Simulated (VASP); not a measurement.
# CeSi2Pd2 (I4/mmm) in VASP: notebook

Runs on CeSi2Pd2. Level: PBE. Tasks: single point.

Program: VASP 6.6.1. These are calculated values, not measurements. Logs are shortened: lines on timing, memory, paths and dates and some standing lists are left out, and cuts for length are marked.

## Step 1: The structure

It takes space group I4/mmm (No. 139, tetragonal). Conventional cell: a = 4.236 Å, b = 4.236 Å, c = 9.906 Å, α = 90.00°, β = 90.00°, γ = 90.00°. Ce (site symmetry 4/mmm) has 8 Si at 3.22 Å and 8 Pd at 3.26 Å as nearest neighbours. Around Pd (site symmetry -4m2) lie 4 Si at 2.48 Å. Si (site symmetry 4mm) is surrounded by 1 Si at 2.36 Å and 4 Pd at 2.48 Å.

The cell is a database's computed one.

## Step 2: Single point, PBE, collinear spin, ferromagnetic start

File INCAR:

```
  PREC = Accurate
  ENCUT = 520
  EDIFF = 1E-6
  ISMEAR = 0
  SIGMA = 0.013000000000000001
  LREAL = F
  LASPH = T
  NELM = 120
  ALGO = Fast
  ISIF = 2
  LWAVE = F
  LCHARG = F
  ISPIN = 2
  MAGMOM = 1 0 0 0 0
  LORBIT = 11
  LMAXMIX = 6
  GGA = PE
  NBANDS = 32
```

File KPOINTS:

```
Automatic mesh
0
Gamma
  9 9 9
```

File POSCAR:

```
CeSi2Pd2
1.0
   -2.1178150268      2.1178150268      4.9530901522
    2.1178150268     -2.1178150268      4.9530901522
    2.1178150268      2.1178150268     -4.9530901522
Ce Pd Si
1 2 2
Direct
    0.0000000000      0.0000000000      0.0000000000
    0.7500000000      0.2500000000      0.5000000000
    0.2500000000      0.7500000000      0.5000000000
    0.3809020700      0.3809020700      0.0000000000
    0.6190979300      0.6190979300      0.0000000000
```

Potentials or basis: VASP PAW PBE potentials, release 64 (Ce, Pd, Si).

Launch:

```bash
$ cat potpaw_PBE.64/Ce/POTCAR potpaw_PBE.64/Pd/POTCAR potpaw_PBE.64/Si/POTCAR > POTCAR
$ mpirun -np 1 vasp_std > vasp.out
```

OUTCAR:

```text
PREC = Accurate
   ENCUT = 520
   EDIFF = 1E-6
   ISMEAR = 0
   LREAL = F
   LASPH = T
   NELM = 120
   ISIF = 2
   ISPIN = 2
   LORBIT = 11
   GGA = PE

 ion  position               nearest neighbor table
   1  0.000  0.000  0.000-   2 3.26   3 3.26   2 3.26   3 3.26   2 3.26   3 3.26   2 3.26   3 3.26

   2  0.750  0.250  0.500-   4 2.48   5 2.48   4 2.48   5 2.48   3 3.00   3 3.00   3 3.00   3 3.00
                             1 3.26   1 3.26   1 3.26   1 3.26
   3  0.250  0.750  0.500-   4 2.48   5 2.48   4 2.48   5 2.48   2 3.00   2 3.00   2 3.00   2 3.00
                             1 3.26   1 3.26   1 3.26   1 3.26
   4  0.381  0.381  0.000-   5 2.36   3 2.48   2 2.48   3 2.48   2 2.48
   5  0.619  0.619  0.000-   4 2.36   2 2.48   3 2.48   2 2.48   3 2.48

  LATTYP: Found a body centered tetragonal cell.
 ALAT       =     4.2356300536
 C/A-ratio  =     2.3387737312

  Lattice vectors:

 A1 = (  -2.1178150268,   2.1178150268,   4.9530901522)
 A2 = (   2.1178150268,  -2.1178150268,   4.9530901522)
 A3 = (   2.1178150268,   2.1178150268,  -4.9530901522)

Analysis of symmetry for initial positions (statically):
=====================================================================
 Subroutine PRICEL returns:
 Original cell was already a primitive cell.

 Routine SETGRP: Setting up the symmetry group for a
 body centered tetragonal supercell.

 Subroutine GETGRP returns: Found 16 space group operations
 (whereof 16 operations were pure point group operations)
 out of a pool of 16 trial point group operations.

The static configuration has the point symmetry D_4h.

Analysis of symmetry for dynamics (positions and initial velocities):
=====================================================================
 Subroutine PRICEL returns:
 Original cell was already a primitive cell.

 Routine SETGRP: Setting up the symmetry group for a
 body centered tetragonal supercell.

 Subroutine GETGRP returns: Found 16 space group operations
 (whereof 16 operations were pure point group operations)
 out of a pool of 16 trial point group operations.

The dynamic configuration has the point symmetry D_4h.

Analysis of structural, dynamic, and magnetic symmetry:
=====================================================================
 Subroutine PRICEL returns:
 Original cell was already a primitive cell.

 Routine SETGRP: Setting up the symmetry group for a
 body centered tetragonal supercell.

 Subroutine GETGRP returns: Found 16 space group operations
 (whereof 16 operations were pure point group operations)
 out of a pool of 16 trial point group operations.

The overall configuration has the point symmetry D_4h.

 Subroutine INISYM returns: Found 16 space group operations
 (whereof 16 operations are pure point group operations),
 and found     1 'primitive' translations

----------------------------------------------------------------------------------------

                                     Primitive cell

  volume of cell :      88.8612

  direct lattice vectors                    reciprocal lattice vectors
    -2.117815027  2.117815027  4.953090152     0.000000000  0.236092385  0.100947082
     2.117815027 -2.117815027  4.953090152     0.236092385  0.000000000  0.100947082
     2.117815027  2.117815027 -4.953090152     0.236092385  0.236092385  0.000000000

  length of vectors
     5.788210693  5.788210693  5.788210693     0.256768237  0.256768237  0.333885052

  position of ions in fractional coordinates (direct lattice)
     0.000000000  0.000000000  0.000000000
     0.750000000  0.250000000  0.500000000
     0.250000000  0.750000000  0.500000000
     0.380902070  0.380902070  0.000000000
     0.619097930  0.619097930  0.000000000

  ion indices of the primitive-cell ions
   primitive index   ion index
                 1           1
                 2           2
                 3           3
                 4           4
[... 23 lines left out ...]
 Subroutine IBZKPT returns following result:
 ===========================================

 Found     75 irreducible k-points:

 Following reciprocal coordinates:
            Coordinates               Weight
  0.000000  0.000000  0.000000      1.000000
  0.111111 -0.000000  0.000000      8.000000
  0.222222 -0.000000  0.000000      8.000000
  0.333333 -0.000000  0.000000      8.000000
  0.444444 -0.000000  0.000000      8.000000
  0.111111  0.111111  0.000000      8.000000
[... 16 lines left out ...]
 -0.333333  0.333333  0.000000      4.000000
  0.444444  0.444444  0.000000      8.000000
 [... further k-points ...]
   k-points           NKPTS =     75   k-points in BZ     NKDIM =     75   number of bands    NBANDS=     32
   number of dos      NEDOS =    301   number of ions     NIONS =      5
   total plane-waves  NPLWV = 110592
   dimension x,y,z NGX =    48 NGY =   48 NGZ =   48
   dimension x,y,z NGXF=    96 NGYF=   96 NGZF=   96
   ions per type =               1   2   2
   NGX,Y,Z   is equivalent  to a cutoff of  13.79, 13.79, 13.79 a.u.
   NGXF,Y,Z  is equivalent  to a cutoff of  27.57, 27.57, 27.57 a.u.
 SYSTEM =  unknown system
   PREC   = accura    normal or accurate (medium, high low for compatibility)
   ISTART =      0    job   : 0-new  1-cont  2-samecut
   ICHARG =      2    charge: 1-file 2-atom 10-const
   ISPIN  =      2    spin polarized calculation?
   LNONCOLLINEAR =      F non collinear calculations
   LSORBIT =      F    spin-orbit coupling
   LASPH  =      T    aspherical Exc in radial PAW
   ENCUT  =  520.0 eV  38.22 Ry    6.18 a.u.  10.76 10.76 10.76*2*pi/ulx,y,z
   NELM   =    120;   NELMIN=  2; NELMDL= -5     # of ELM steps
   EDIFF  = 0.1E-05   stopping-criterion for ELM
   LREAL  =      F    real-space projection
   EDIFFG = 0.1E-04   stopping-criterion for IOM
   NSW    =      0    number of steps for IOM
   IBRION =     -1    ionic relax: 0-MD 1-quasi-New 2-CG
   NFREE  =      0    steps in history (QN), initial steepest desc. (CG)
   ISIF   =      2    stress and relaxation
   ISYM   =      2    0-nonsym 1-usesym 2-fastsym
   POTIM  = 0.5000    time-step for ionic-motion
   TEBEG  =    0.0;   TEEND  =   0.0 temperature during run
   PSTRESS=    0.0 pullay stress
   NELECT =      40.0000    total number of electrons
   NUPDOWN=      -1.0000    fix difference up-down
   EMIN   =  10.00;   EMAX   =-10.00  energy-range for DOS
   EFERMI =   0.00;   METHOD = LEGACY
   ISMEAR =     0;   SIGMA  =   0.01  broadening in eV -4-tet -1-fermi 0-gaus
   EFERMI_NEDOS =   21; number of points for ismear=-14 and -15
   IALGO  =     68    algorithm
   IMIX   =      4    mixing-type and parameters
     AMIX     =   0.40;   BMIX     =  1.00
     AMIX_MAG =   1.60;   BMIX_MAG =  1.00
  volume/ion in A,a.u.               =      17.77       119.93
  Fermi-wavevector in a.u.,A,eV,Ry     =   1.254654  2.370953 21.417711  1.574157
  Thomas-Fermi vector in A             =   2.388449
   LORBIT       =     11    0 simple, 1 ext, 2 COOP (PROOUT), +10 PAW based schemes
   GGA     = PE    functional components
   LHFCALC =     F    Hartree Fock is set to
   AEXX    =    0.0000 exact exchange contribution
   IVDW    =     0    specifies the selected vdW correction
   LEPSILON=     F    determine dielectric tensor
   LRPA    =     F    only Hartree local field effects (RPA)
 spin polarized calculation
 RMM-DIIS sequential band-by-band and
 Gauss-broadening in eV      SIGMA  =   0.01
  energy-cutoff  :      520.00
  volume of cell :       88.86
 maximum number of plane-waves:      2414
 NGX is ok and might be reduce to    48
   NGX = 21   NGY = 21   NGZ = 21

 number of electron      39.9999998 magnetization       0.5768577

 Free energy of the ion-electron system (eV)
  ---------------------------------------------------
  ext. energy  EPLUGINS =         0.00000000
  ---------------------------------------------------
  free energy    TOTEN  =       -31.72253820 eV

  energy without entropy =      -31.72232490  energy(sigma->0) =      -31.72243155

 E-fermi :   9.1904     XC(G=0): -11.6167

 val. band max:        9.1878848987   @ k =  -0.2222  -0.2222   0.1111
 cond. band min:       9.1963016416   @ k =  -0.3333  -0.4444   0.3333
 fundamental gap:      0.0084167429
 Fermi energy:         9.1904322572

 spin component 1

 k-point     1 :       0.0000    0.0000    0.0000
  band No.  band energies     occupation
      1     -25.3966      1.00000
      2      -8.2108      1.00000
      3      -8.0685      1.00000
      4      -8.0685      1.00000
      5      -1.0613      1.00000
      6       1.8189      1.00000
[... 829 lines left out ...]
     31      13.6667      0.00000
     32      13.8998      0.00000

 [... further k-points ...]

 spin component 2

 k-point     1 :       0.0000    0.0000    0.0000
  band No.  band energies     occupation
      1     -25.1330      1.00000
      2      -8.0130      1.00000
      3      -7.8602      1.00000
      4      -7.8602      1.00000
      5      -1.0538      1.00000
      6       1.8145      1.00000
[... 829 lines left out ...]
     31      13.8542      0.00000
     32      14.0096      0.00000

 [... further k-points ...]
[... 5 lines left out ...]
  --------------------------------------------------------------------------------------
  -------------------------------------------------------------------------------------
  Total       -0.1004011     -0.1004011      0.4458524      0.0000000     -0.0000000      0.0000000
  in kB       -1.8102432     -1.8102432      8.0387670      0.0000000     -0.0000000      0.0000000
  external PRESSURE =       1.4727602 kB  Pullay stress =       0.0000000 kB

 VOLUME and BASIS-vectors are now :
 -----------------------------------------------------------------------------
  energy-cutoff  :      520.00
  volume of cell :       88.86
      direct lattice vectors                 reciprocal lattice vectors
    -2.117815027  2.117815027  4.953090152     0.000000000  0.236092385  0.100947082
     2.117815027 -2.117815027  4.953090152     0.236092385  0.000000000  0.100947082
     2.117815027  2.117815027 -4.953090152     0.236092385  0.236092385  0.000000000

 POSITION                                       TOTAL-FORCE (eV/Angst)
 -----------------------------------------------------------------------------------
      0.00000      0.00000      0.00000         0.000000      0.000000      0.000000
      0.00000      2.11782      2.47655         0.000000      0.000000      0.000000
      2.11782      0.00000      2.47655         0.000000      0.000000      0.000000
      0.00000      0.00000      3.77328        -0.000000     -0.000000      0.110020
      0.00000      0.00000      6.13290         0.000000      0.000000     -0.110020
 -----------------------------------------------------------------------------------
    total drift:                                0.000000     -0.000000      0.000000

  FREE ENERGIE OF THE ION-ELECTRON SYSTEM (eV)
  ---------------------------------------------------
  free  energy   TOTEN  =       -31.7225382028 eV

  energy  without entropy=      -31.7223249044  energy(sigma->0) =      -31.72243155

 total charge

# of ion       s       p       d       f       tot
--------------------------------------------------
    1        2.028   5.727   0.822   0.974   9.551
    2        0.524   0.601   8.546   0.000   9.671
    3        0.524   0.601   8.546   0.000   9.671
    4        0.745   0.878   0.000   0.000   1.623
    5        0.745   0.878   0.000   0.000   1.623
--------------------------------------------------
tot          4.566   8.684  17.914   0.974  32.137

 magnetization (x)

# of ion       s       p       d       f       tot
--------------------------------------------------
    1       -0.002  -0.003   0.015   0.536   0.546
    2       -0.001   0.005  -0.011   0.000  -0.007
    3       -0.001   0.005  -0.011   0.000  -0.007
    4       -0.001  -0.001   0.000   0.000  -0.003
    5       -0.001  -0.001   0.000   0.000  -0.003
--------------------------------------------------
tot         -0.007   0.003  -0.007   0.536   0.526
```

It took 31 min on 1 thread of Intel Xeon Platinum 8375C at 2.90GHz (Ice Lake), shared host; peak memory 0.68 GiB.

What came out:

| Property | Result |
| --- | --- |
| Free energy | -31.7225 eV |
| Pressure | 0.1 GPa |
| Largest force | 0.110 eV/Å |
| Band gap on the k mesh | none (metal or under the smearing width) |
| Net moment | 0.58 μB per cell |
| Site moments | Ce +0.55; Pd -0.01; Si -0.00 μB |
| Valence electrons inside the program's atomic spheres | Ce 9.55; Pd 9.67; Si 1.62 |

Forces on the atoms (eV/Å):
```
Ce   0.000  0.000  0.000
Pd   0.000  0.000  0.000
Pd   0.000  0.000  0.000
Si   0.000  0.000  0.110
Si   0.000  0.000 -0.110
```

Levels at points of the mesh, in eV from the Fermi level:
Spin up:
| k point | band 17 | band 18 | band 19 | band 20 | band 21 | band 22 | band 23 | band 24 |
| --- | --- | --- | --- | --- | --- | --- | --- | --- |
| (0.00, 0.00, 0.00) | -1.33 | -1.24 | -1.24 | -0.57 | -0.17 | -0.17 | 0.14 | 0.36 |
Spin down:
| k point | band 16 | band 17 | band 18 | band 19 | band 20 | band 21 | band 22 | band 23 | band 24 | band 25 |
| --- | --- | --- | --- | --- | --- | --- | --- | --- | --- | --- |
| (0.00, 0.00, 0.00) | -2.22 | -1.33 | -1.20 | -1.20 | -0.48 | 0.16 | 0.16 | 0.58 | 0.67 | 0.70 |

Caveat: the magnetic or orbital state may not be the lowest; spin-orbit coupling is left out, which moves the levels of the heavy elements; without U or exact exchange the f levels are misplaced, which can shift volumes. The state reached can hang on the start; a lower one may exist.

[end of part 1 of 2]
